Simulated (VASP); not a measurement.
Sb2O3, 20 atoms in the cell. The structure is cubic, space group Fd-3m (No. 227). The conventional cell has a = 10.977 Å, b = 10.977 Å, c = 10.977 Å, α = 90.00°, β = 90.00°, γ = 90.00°. Around Sb (site symmetry 3m) lie 3 O at 2.01 Å. O (site symmetry 2mm) has 2 Sb at 2.01 Å as nearest neighbours. Measurements of this composition are mostly on another form, of space group No. 56.

* Program: VASP 6.6.1
* Task: relaxation of cell and atoms
* Functional: PBEsol
* Potentials or basis: VASP PAW PBE potentials, release 64 (Sb, O)
* Cutoff: 600 eV
* k mesh: 4 × 4 × 4
* Occupations: gaussian, width 0.03 eV
* Spin: no spin polarisation
* Further INCAR settings: ALGO = Normal; EDIFF = 1e-07; IBRION = 2; EDIFFG = -0.005; NSW = 90; ISIF = 3

Potentials or basis: VASP PAW PBE potentials, release 64 (Sb, O).

The run is started by

```sh
$ cat potpaw_PBE.64/Sb/POTCAR potpaw_PBE.64/O/POTCAR > POTCAR
$ mpirun -np 4 vasp_std > vasp.out
```

Hardware: 4 MPI ranks on Intel(R) Xeon(R) Platinum 8488C (Sapphire Rapids), on a shared host.

Task: How long does it take, and how much memory?

Result: Run time: 7.9 min on 4 MPI ranks on Intel(R) Xeon(R) Platinum 8488C (Sapphire Rapids), on a shared host, peak memory 0.71 GiB a rank. Counts: scf iterations 65, k points 8, ion steps 9.
